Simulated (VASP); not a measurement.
# BaHCl (P4/nmm) in VASP: further runs, part 2 of 3

VASP 6.6.1. Earlier steps stand in the parts before.

## (3) Band structure, HSE03

POSCAR reads:

```
BaHCl
1.0
    4.4080000000      0.0000000000      0.0000000000
    0.0000000000      4.4080000000      0.0000000000
    0.0000000000      0.0000000000      7.2020000000
Ba Cl H
2 2 2
Direct
    0.5000000000      0.0000000000      0.7850000000
    0.0000000000      0.5000000000      0.2150000000
    0.5000000000      0.0000000000      0.3500000000
    0.0000000000      0.5000000000      0.6500000000
    0.5000000000      0.5000000000      0.0000000000
    0.0000000000      0.0000000000      0.0000000000
```

INCAR.step1 reads:

```
PREC = Accurate
ENCUT = 520
EDIFF = 1E-5
ISMEAR = 0
SIGMA = 0.02
LREAL = F
LASPH = T
NELM = 60
ALGO = Normal
ISIF = 2
LWAVE = T
LCHARG = F
NBANDS = 27
GGA = PE
KPAR = 4
```

INCAR.step2 reads:

```
PREC = Accurate
ENCUT = 520
EDIFF = 1E-6
ISMEAR = 0
SIGMA = 0.02
LREAL = F
LASPH = T
NELM = 60
ALGO = Normal
ISIF = 2
LWAVE = F
LCHARG = F
GGA = PE
LHFCALC = T
HFSCREEN = 0.3
PRECFOCK = Fast
NBANDS = 27
ISTART = 1
KPAR = 4
```

KPOINTS reads:

```
regular mesh
0
Gamma
  4 4 2
```

KPOINTS_OPT reads:

```
path GXMGZRAZ,XR,MA
8
line-mode
reciprocal
 0.0000000000  0.0000000000  0.0000000000  G
 0.0000000000  0.5000000000  0.0000000000  X

 0.0000000000  0.5000000000  0.0000000000  X
 0.5000000000  0.5000000000  0.0000000000  M

 0.5000000000  0.5000000000  0.0000000000  M
 0.0000000000  0.0000000000  0.0000000000  G

 0.0000000000  0.0000000000  0.0000000000  G
 0.0000000000  0.0000000000  0.5000000000  Z

 0.0000000000  0.0000000000  0.5000000000  Z
 0.0000000000  0.5000000000  0.5000000000  R

 0.0000000000  0.5000000000  0.5000000000  R
 0.5000000000  0.5000000000  0.5000000000  A

 0.5000000000  0.5000000000  0.5000000000  A
 0.0000000000  0.0000000000  0.5000000000  Z

 0.0000000000  0.5000000000  0.0000000000  X
 0.0000000000  0.5000000000  0.5000000000  R

 0.5000000000  0.5000000000  0.0000000000  M
 0.5000000000  0.5000000000  0.5000000000  A
```

Potentials or basis: VASP PAW PBE potentials, release 64 (Ba_sv, Cl, H).

Command:

```
> cat potpaw_PBE.64/Ba_sv/POTCAR potpaw_PBE.64/Cl/POTCAR potpaw_PBE.64/H/POTCAR > POTCAR
> cp INCAR.step1 INCAR
> mpirun -np 4 vasp_std > vasp.out
> cp INCAR.step2 INCAR
> mpirun -np 4 vasp_std > vasp.out
```

Run time: 9.2 min. Hardware: 4 MPI ranks of Intel Xeon 6975P-C (Granite Rapids), shared host; peak memory 0.46 GiB.

The run converged. Its results:

```yaml
Free_energy: -26.4167 eV
Pressure: 0.6 GPa
Largest_force: 0.375 eV/Å
Band_gap_on_the_k_mesh: 4.14 eV, direct
Band_gap_along_the_path: 4.15 eV, direct
```

Forces on the atoms (eV/Å):
```
Ba   0.000  0.000  0.375
Ba   0.000  0.000 -0.375
Cl   0.000  0.000 -0.084
Cl   0.000  0.000  0.084
H    0.000  0.000  0.000
H    0.000  0.000  0.000
```

Stress tensor (GPa, compression positive):
```
0.34 0.00 0.00
0.00 0.34 0.00
0.00 0.00 1.10
```

Levels at the corners of the path, in eV from the valence-band top:
| point | band 14 | band 15 | band 16 | band 17 | band 18 | band 19 | band 20 | band 21 | band 22 | band 23 |
| --- | --- | --- | --- | --- | --- | --- | --- | --- | --- | --- |
| Γ | -2.23 | -2.00 | -2.00 | -0.87 | -0.18 | 4.76 | 5.39 | 5.96 | 5.96 | 6.02 |
| X | -2.64 | -2.32 | -2.32 | -0.25 | -0.25 | 5.80 | 5.80 | 6.17 | 6.17 | 6.54 |
| X | -2.64 | -2.32 | -2.32 | -0.25 | -0.25 | 5.80 | 5.80 | 6.17 | 6.17 | 6.54 |
| M | -2.49 | -2.09 | -2.09 | -0.28 | -0.28 | 5.27 | 5.27 | 8.12 | 8.12 | 8.29 |
| M | -2.49 | -2.09 | -2.09 | -0.28 | -0.28 | 5.27 | 5.27 | 8.12 | 8.12 | 8.29 |
| Γ | -2.23 | -2.00 | -2.00 | -0.87 | -0.18 | 4.76 | 5.39 | 5.96 | 5.96 | 6.02 |
| Γ | -2.23 | -2.00 | -2.00 | -0.87 | -0.18 | 4.76 | 5.39 | 5.96 | 5.96 | 6.02 |
| Z | -2.62 | -1.99 | -1.99 | -0.15 | 0.00 | 4.15 | 5.20 | 6.25 | 6.25 | 7.22 |
| Z | -2.62 | -1.99 | -1.99 | -0.15 | 0.00 | 4.15 | 5.20 | 6.25 | 6.25 | 7.22 |
| R | -2.65 | -2.38 | -2.38 | -0.06 | -0.06 | 5.91 | 5.91 | 6.83 | 6.83 | 7.12 |
| R | -2.65 | -2.38 | -2.38 | -0.06 | -0.06 | 5.91 | 5.91 | 6.83 | 6.83 | 7.12 |
| A | -2.72 | -2.08 | -2.08 | -0.26 | -0.26 | 6.26 | 6.26 | 7.14 | 7.14 | 8.50 |
| A | -2.72 | -2.08 | -2.08 | -0.26 | -0.26 | 6.26 | 6.26 | 7.14 | 7.14 | 8.50 |
| Z | -2.62 | -1.99 | -1.99 | -0.15 | 0.00 | 4.15 | 5.20 | 6.25 | 6.25 | 7.22 |
| X | -2.64 | -2.32 | -2.32 | -0.25 | -0.25 | 5.80 | 5.80 | 6.17 | 6.17 | 6.54 |
| R | -2.65 | -2.38 | -2.38 | -0.06 | -0.06 | 5.91 | 5.91 | 6.83 | 6.83 | 7.12 |
| M | -2.49 | -2.09 | -2.09 | -0.28 | -0.28 | 5.27 | 5.27 | 8.12 | 8.12 | 8.29 |
| A | -2.72 | -2.08 | -2.08 | -0.26 | -0.26 | 6.26 | 6.26 | 7.14 | 7.14 | 8.50 |

Caveat: the k mesh is coarse (spacing up to 0.44 Å⁻¹), so the values aren't converged, least of all with exact exchange; the PAW data sets were made with another functional, which shifts forces and pressure a little; spin-orbit coupling is left out, which moves the levels of the heavy elements.

## (4) Band structure, PBE0

POSCAR is that of step 3.

INCAR.step1 is that of step 3.

Changes to INCAR.step2 since step 3:

```diff
@@ -14,3 +14,3 @@
 LHFCALC = T
-HFSCREEN = 0.3
+AEXX = 0.25
 PRECFOCK = Fast
@@ -18,2 +18,3 @@
 ISTART = 1
+HFRCUT = -1
 KPAR = 4
```

KPOINTS is that of step 3.

KPOINTS_OPT is that of step 3.

Potentials or basis: VASP PAW PBE potentials, release 64 (Ba_sv, Cl, H).

Command:

```
> cat potpaw_PBE.64/Ba_sv/POTCAR potpaw_PBE.64/Cl/POTCAR potpaw_PBE.64/H/POTCAR > POTCAR
> cp INCAR.step1 INCAR
> mpirun -np 4 vasp_std > vasp.out
> cp INCAR.step2 INCAR
> mpirun -np 4 vasp_std > vasp.out
```

OUTCAR:

```text
PREC = Accurate
   ENCUT = 520
   EDIFF = 1E-6
   ISMEAR = 0
   LREAL = F
   LASPH = T
   NELM = 60
   ISIF = 2
   GGA = PE
   LHFCALC = T
   AEXX = 0.25
   PRECFOCK = Fast
   ISTART = 1

 ion  position               nearest neighbor table
   1  0.500  0.000  0.785-   5 2.69   6 2.69   5 2.69   6 2.69   3 3.13   4 3.27   4 3.27   4 3.27
                             4 3.27   2 4.39   2 4.39   2 4.39   2 4.39
   2  0.000  0.500  0.215-   5 2.69   6 2.69   6 2.69   5 2.69   4 3.13   3 3.27   3 3.27   3 3.27
[... 569 lines left out ...]
  -------------------------------------------------------------------------------------
  Total        0.2291927      0.2291927      0.7820102      0.0000000      0.0000000     -0.0000000
  in kB        2.6240676      2.6240676      8.9533741      0.0000000      0.0000000     -0.0000000
  external PRESSURE =       4.7338365 kB  Pullay stress =       0.0000000 kB

 VOLUME and BASIS-vectors are now :
 -----------------------------------------------------------------------------
  energy-cutoff  :      520.00
  volume of cell :      139.94
      direct lattice vectors                 reciprocal lattice vectors
     4.408000000  0.000000000  0.000000000     0.226860254  0.000000000  0.000000000
     0.000000000  4.408000000  0.000000000     0.000000000  0.226860254  0.000000000
     0.000000000  0.000000000  7.202000000     0.000000000  0.000000000  0.138850319

 POSITION                                       TOTAL-FORCE (eV/Angst)
 -----------------------------------------------------------------------------------
      2.20400      0.00000      5.65357        -0.000000     -0.000000      0.368110
      0.00000      2.20400      1.54843         0.000000      0.000000     -0.368110
      2.20400      0.00000      2.52070         0.000000     -0.000000     -0.081843
      0.00000      2.20400      4.68130         0.000000      0.000000      0.081843
      2.20400      2.20400      0.00000         0.000000     -0.000000      0.000000
      0.00000      0.00000      0.00000         0.000000     -0.000000      0.000000
 -----------------------------------------------------------------------------------
    total drift:                                0.000000      0.000000     -0.000000

  FREE ENERGIE OF THE ION-ELECTRON SYSTEM (eV)
  ---------------------------------------------------
  free  energy   TOTEN  =       -27.9592452663 eV

  energy  without entropy=      -27.9592452663  energy(sigma->0) =      -27.95924527
```

Wall time 8.9 min (4 MPI ranks of Intel Xeon 6975P-C (Granite Rapids), shared host); peak memory 0.36 GiB.

Results:

```yaml
Free_energy: -27.9592 eV
Pressure: 0.5 GPa
Largest_force: 0.368 eV/Å
Band_gap_on_the_k_mesh: 5.12 eV, direct
Band_gap_along_the_path: 5.12 eV, direct
```

Forces on the atoms (eV/Å):
```
Ba   0.000  0.000  0.368
Ba   0.000  0.000 -0.368
Cl   0.000  0.000 -0.082
Cl   0.000  0.000  0.082
H    0.000  0.000  0.000
H    0.000  0.000  0.000
```

Levels at the corners of the path, in eV from the valence-band top:
```
point  band 14  band 15  band 16  band 17  band 18  band 19  band 20  band 21  band 22  band 23
    Γ    -2.25    -2.01    -2.01    -0.89    -0.15     5.75     6.40     6.96     6.96     7.00
    X    -2.67    -2.35    -2.35    -0.25    -0.25     6.81     6.81     7.19     7.19     7.54
    X    -2.67    -2.35    -2.35    -0.25    -0.25     6.81     6.81     7.19     7.19     7.54
    M    -2.52    -2.10    -2.10    -0.28    -0.28     6.27     6.27     9.14     9.14     9.34
    M    -2.52    -2.10    -2.10    -0.28    -0.28     6.27     6.27     9.14     9.14     9.34
    Γ    -2.25    -2.01    -2.01    -0.89    -0.15     5.75     6.40     6.96     6.96     7.00
    Γ    -2.25    -2.01    -2.01    -0.89    -0.15     5.75     6.40     6.96     6.96     7.00
    Z    -2.64    -1.99    -1.99    -0.13     0.00     5.12     6.17     7.26     7.26     8.25
    Z    -2.64    -1.99    -1.99    -0.13     0.00     5.12     6.17     7.26     7.26     8.25
    R    -2.68    -2.40    -2.40    -0.06    -0.06     6.92     6.92     7.85     7.85     8.13
    R    -2.68    -2.40    -2.40    -0.06    -0.06     6.92     6.92     7.85     7.85     8.13
    A    -2.76    -2.09    -2.09    -0.26    -0.26     7.27     7.27     8.16     8.16     9.54
    A    -2.76    -2.09    -2.09    -0.26    -0.26     7.27     7.27     8.16     8.16     9.54
    Z    -2.64    -1.99    -1.99    -0.13     0.00     5.12     6.17     7.26     7.26     8.25
    X    -2.67    -2.35    -2.35    -0.25    -0.25     6.81     6.81     7.19     7.19     7.54
    R    -2.68    -2.40    -2.40    -0.06    -0.06     6.92     6.92     7.85     7.85     8.13
    M    -2.52    -2.10    -2.10    -0.28    -0.28     6.27     6.27     9.14     9.14     9.34
    A    -2.76    -2.09    -2.09    -0.26    -0.26     7.27     7.27     8.16     8.16     9.54
```

Caveat: the k mesh is coarse (spacing up to 0.44 Å⁻¹), so the values aren't converged, least of all with exact exchange; the PAW data sets were made with another functional, which shifts forces and pressure a little; spin-orbit coupling is left out, which moves the levels of the heavy elements.

## (5) Dielectric tensor, LDA

INCAR reads:

```
ALGO = Normal
EDIFF = 1E-8
ENCUT = 520
GGA = CA
ISIF = 2
ISMEAR = 0
KPAR = 4
LASPH = True
LCHARG = False
LEPSILON = True
LREAL = False
LWAVE = False
NELM = 100
PREC = Accurate
SIGMA = 0.02
```

KPOINTS reads:

```
k-points
0
Gamma
  6 6 4
```

POSCAR is that of step 4.

Potentials or basis: VASP PAW LDA potentials, release 64 (Ba_sv, Cl, H).

Command:

```
> cat potpaw_LDA.64/Ba_sv/POTCAR potpaw_LDA.64/Cl/POTCAR potpaw_LDA.64/H/POTCAR > POTCAR
> mpirun -np 4 vasp_std > vasp.out
```

OUTCAR:

```text
EDIFF = 1E-8
   ENCUT = 520
   GGA = CA
   ISIF = 2
   ISMEAR = 0
   LASPH = True
   LEPSILON = True
   LREAL = False
   NELM = 100
   PREC = Accurate

 ion  position               nearest neighbor table
   1  0.500  0.000  0.785-   5 2.69   6 2.69   5 2.69   6 2.69   3 3.13   4 3.27   4 3.27   4 3.27
                             4 3.27   2 4.39   2 4.39   2 4.39   2 4.39
   2  0.000  0.500  0.215-   5 2.69   6 2.69   6 2.69   5 2.69   4 3.13   3 3.27   3 3.27   3 3.27
                             3 3.27   1 4.39   1 4.39   1 4.39   1 4.39
   3  0.500  0.000  0.350-   1 3.13   2 3.27   2 3.27   2 3.27   2 3.27
   4  0.000  0.500  0.650-   2 3.13   1 3.27   1 3.27   1 3.27   1 3.27
   5  0.500  0.500  0.000-   1 2.69   2 2.69   1 2.69   2 2.69
   6  0.000  0.000  0.000-   1 2.69   2 2.69   2 2.69   1 2.69

  LATTYP: Found a simple tetragonal cell.
 ALAT       =     4.4080000000
 C/A-ratio  =     1.6338475499

  Lattice vectors:

 A1 = (   4.4080000000,   0.0000000000,   0.0000000000)
 A2 = (   0.0000000000,   4.4080000000,   0.0000000000)
 A3 = (   0.0000000000,   0.0000000000,   7.2020000000)

Analysis of symmetry for initial positions (statically):
=====================================================================
 Subroutine PRICEL returns:
 Original cell was already a primitive cell.

[... 853 lines left out ...]
     0.00000  0.00138  0.00000           (  0.00000  0.00001  0.00000)
     0.00000  0.00000 -0.00291           (  0.00000  0.00000  0.00001)

 PIEZOELECTRIC TENSOR FIELD DIRECTION 3  (C/m^2)
 -----------------------------------------------------------------------------
     0.00016  0.00000  0.00000
     0.00000  0.00016  0.00000
     0.00000  0.00000 -0.00033

 MACROSCOPIC STATIC DIELECTRIC TENSOR (including local field effects in DFT)
 ------------------------------------------------------
           3.784902     0.000000     0.000000
           0.000000     3.784902     0.000000
           0.000000     0.000000     3.794349
 ------------------------------------------------------

 PIEZOELECTRIC TENSOR (including local field effects)  for field in x, y, z        (e  Angst)
          XX          YY          ZZ          XY          YZ          ZX
  --------------------------------------------------------------------------------
  x    -0.00000     0.00000     0.00000     0.00000     0.00000     0.00000
  y    -0.00000     0.00000     0.00000     0.00000     0.00000     0.00000
  z     0.00000     0.00000     0.00000     0.00000     0.00000     0.00000

 PIEZOELECTRIC TENSOR (including local field effects)  for field in x, y, z        (C/m^2)
          XX          YY          ZZ          XY          YZ          ZX
  --------------------------------------------------------------------------------
  x    -0.00000     0.00000     0.00000     0.00000     0.00000     0.00000
  y    -0.00000     0.00000     0.00000     0.00000     0.00000     0.00000
  z     0.00000     0.00000     0.00000     0.00000     0.00000     0.00000

 BORN EFFECTIVE CHARGES (including local field effects) (in |e|, cummulative output)
 ---------------------------------------------------------------------------------
 ion    1
    1     2.34767     0.00000    -0.00000
    2     0.00000     2.34767     0.00000
    3     0.00000     0.00000     2.34049
 ion    2
    1     2.34767     0.00000    -0.00000
    2     0.00000     2.34767     0.00000
    3     0.00000     0.00000     2.34049
 ion    3
    1    -1.34452     0.00000     0.00000
    2     0.00000    -1.34452     0.00000
    3     0.00000     0.00000    -1.38831
 ion    4
    1    -1.34452     0.00000     0.00000
    2     0.00000    -1.34452     0.00000
    3     0.00000     0.00000    -1.38831
 ion    5
    1    -1.00315     0.00000     0.00000
    2     0.00000    -1.00315     0.00000
    3     0.00000     0.00000    -0.95218
 ion    6
    1    -1.00315     0.00000    -0.00000
    2     0.00000    -1.00315     0.00000
    3     0.00000     0.00000    -0.95218
```

It took 6.9 min on 4 MPI ranks of Intel Xeon Platinum 8259CL at 2.50GHz (Skylake/Cascade Lake), shared host; peak memory 0.56 GiB.

What came out:

* Band gap on the k mesh: 2.99 eV, direct
* Electronic dielectric tensor (diagonal): 3.78, 3.78, 3.79
* Born charges (mean of the diagonal): Ba +2.35; Cl -1.36; H -0.99 e

Electronic dielectric tensor:
```
3.78 0.00 0.00
0.00 3.78 0.00
0.00 0.00 3.79
```

Born effective charge tensors (e):
atom 1, Ba
```
2.35 0.00 0.00
0.00 2.35 0.00
0.00 0.00 2.34
```
atom 2, Ba
```
2.35 0.00 0.00
0.00 2.35 0.00
0.00 0.00 2.34
```
atom 3, Cl
```
-1.34  0.00  0.00
 0.00 -1.34  0.00
 0.00  0.00 -1.39
```
atom 4, Cl
```
-1.34  0.00  0.00
 0.00 -1.34  0.00
 0.00  0.00 -1.39
```
atom 5, H
```
-1.00  0.00  0.00
 0.00 -1.00  0.00
 0.00  0.00 -0.95
```
atom 6, H
```
-1.00  0.00  0.00
 0.00 -1.00  0.00
 0.00  0.00 -0.95
```

Caveat: spin-orbit coupling is left out, which moves the levels of the heavy elements. A k mesh can miss the band edges.

(Continued in part 3 of 3.)
